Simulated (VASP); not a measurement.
## Al2Pd in VASP: convergence with k mesh

Input of the first run (k mesh 2 × 2 × 2); the others differ in this setting and in those tied to it:

Contents of INCAR:

```
SYSTEM = Al2Pd
PREC = Accurate
ENCUT = 500
EDIFF = 1E-7
ISMEAR = 1
SIGMA = 0.1
LREAL = .FALSE.
LASPH = .TRUE.
NELM = 60
ALGO = Normal
ISIF = 2
LWAVE = .FALSE.
LCHARG = .FALSE.
METAGGA = R2SCAN
LMIXTAU = .TRUE.
NBANDS = 15
```

Contents of KPOINTS:

```
Automatic mesh
0
G
  2 2 2
  0 0 0
```

File POSCAR:

```
Al2Pd
1.0
    0.0000000000      2.9495355677      2.9495355677
    2.9495355677      0.0000000000      2.9495355677
    2.9495355677      2.9495355677      0.0000000000
Pd Al
1 2
Direct
    0.0000000000      0.0000000000      0.0000000000
    0.7500000000      0.7500000000      0.7500000000
    0.2500000000      0.2500000000      0.2500000000
```

Potentials or basis: VASP PAW PBE potentials, release 64 (Pd, Al).

Launch:

```bash
$ cat potpaw_PBE.64/Pd/POTCAR potpaw_PBE.64/Al/POTCAR > POTCAR
$ mpirun -np 1 vasp_std > vasp.out
```

The cell comes from a database or a generator and needn't be the stable form of this composition.

Hardware: 1 thread of Intel(R) Xeon(R) Platinum 8375C CPU @ 2.90GHz (Ice Lake), with other jobs on the host.

| k mesh | energy less the tightest run, at zero smearing (meV/atom) | pressure (GPa) | SCF cycles | CPU time (s) | peak memory (GiB) |
| --- | --- | --- | --- | --- | --- |
| 2 × 2 × 2 | 69.97 | -3.25 | 19 | 23 | 0.17 |
| 3 × 3 × 3 | -5.11 | -0.32 | 19 | 24 | 0.16 |
| 4 × 4 × 4 | -6.28 | 0.35 | 19 | 41 | 0.17 |
| 5 × 5 × 5 | 16.77 | -0.03 | 19 | 56 | 0.17 |
| 6 × 6 × 6 | 6.81 | -0.04 | 19 | 83 | 0.17 |
| 7 × 7 × 7 | 10.55 | 0.19 | 19 | 110 | 0.17 |
| 9 × 9 × 9 | -3.37 | 0.03 | 19 | 160 | 0.18 |
| 11 × 11 × 11 | 2.29 | 0.09 | 19 | 200 | 0.19 |
| 13 × 13 × 13 | 0.00 | 0.05 | 19 | 310 | 0.2 |

Against the tightest run, the pressure stays within 0.1 GPa from 9 × 9 × 9 on. Not settled before the last step: the energy (to 1 meV/atom). Meshes of other sizes hit other points, so gaps and Fermi surfaces needn't settle smoothly. The tightest run that finished is the yardstick and may itself not be fully converged.

Caveat, for the tightest run too: the PAW data sets were made with another functional, which shifts forces and pressure a little.
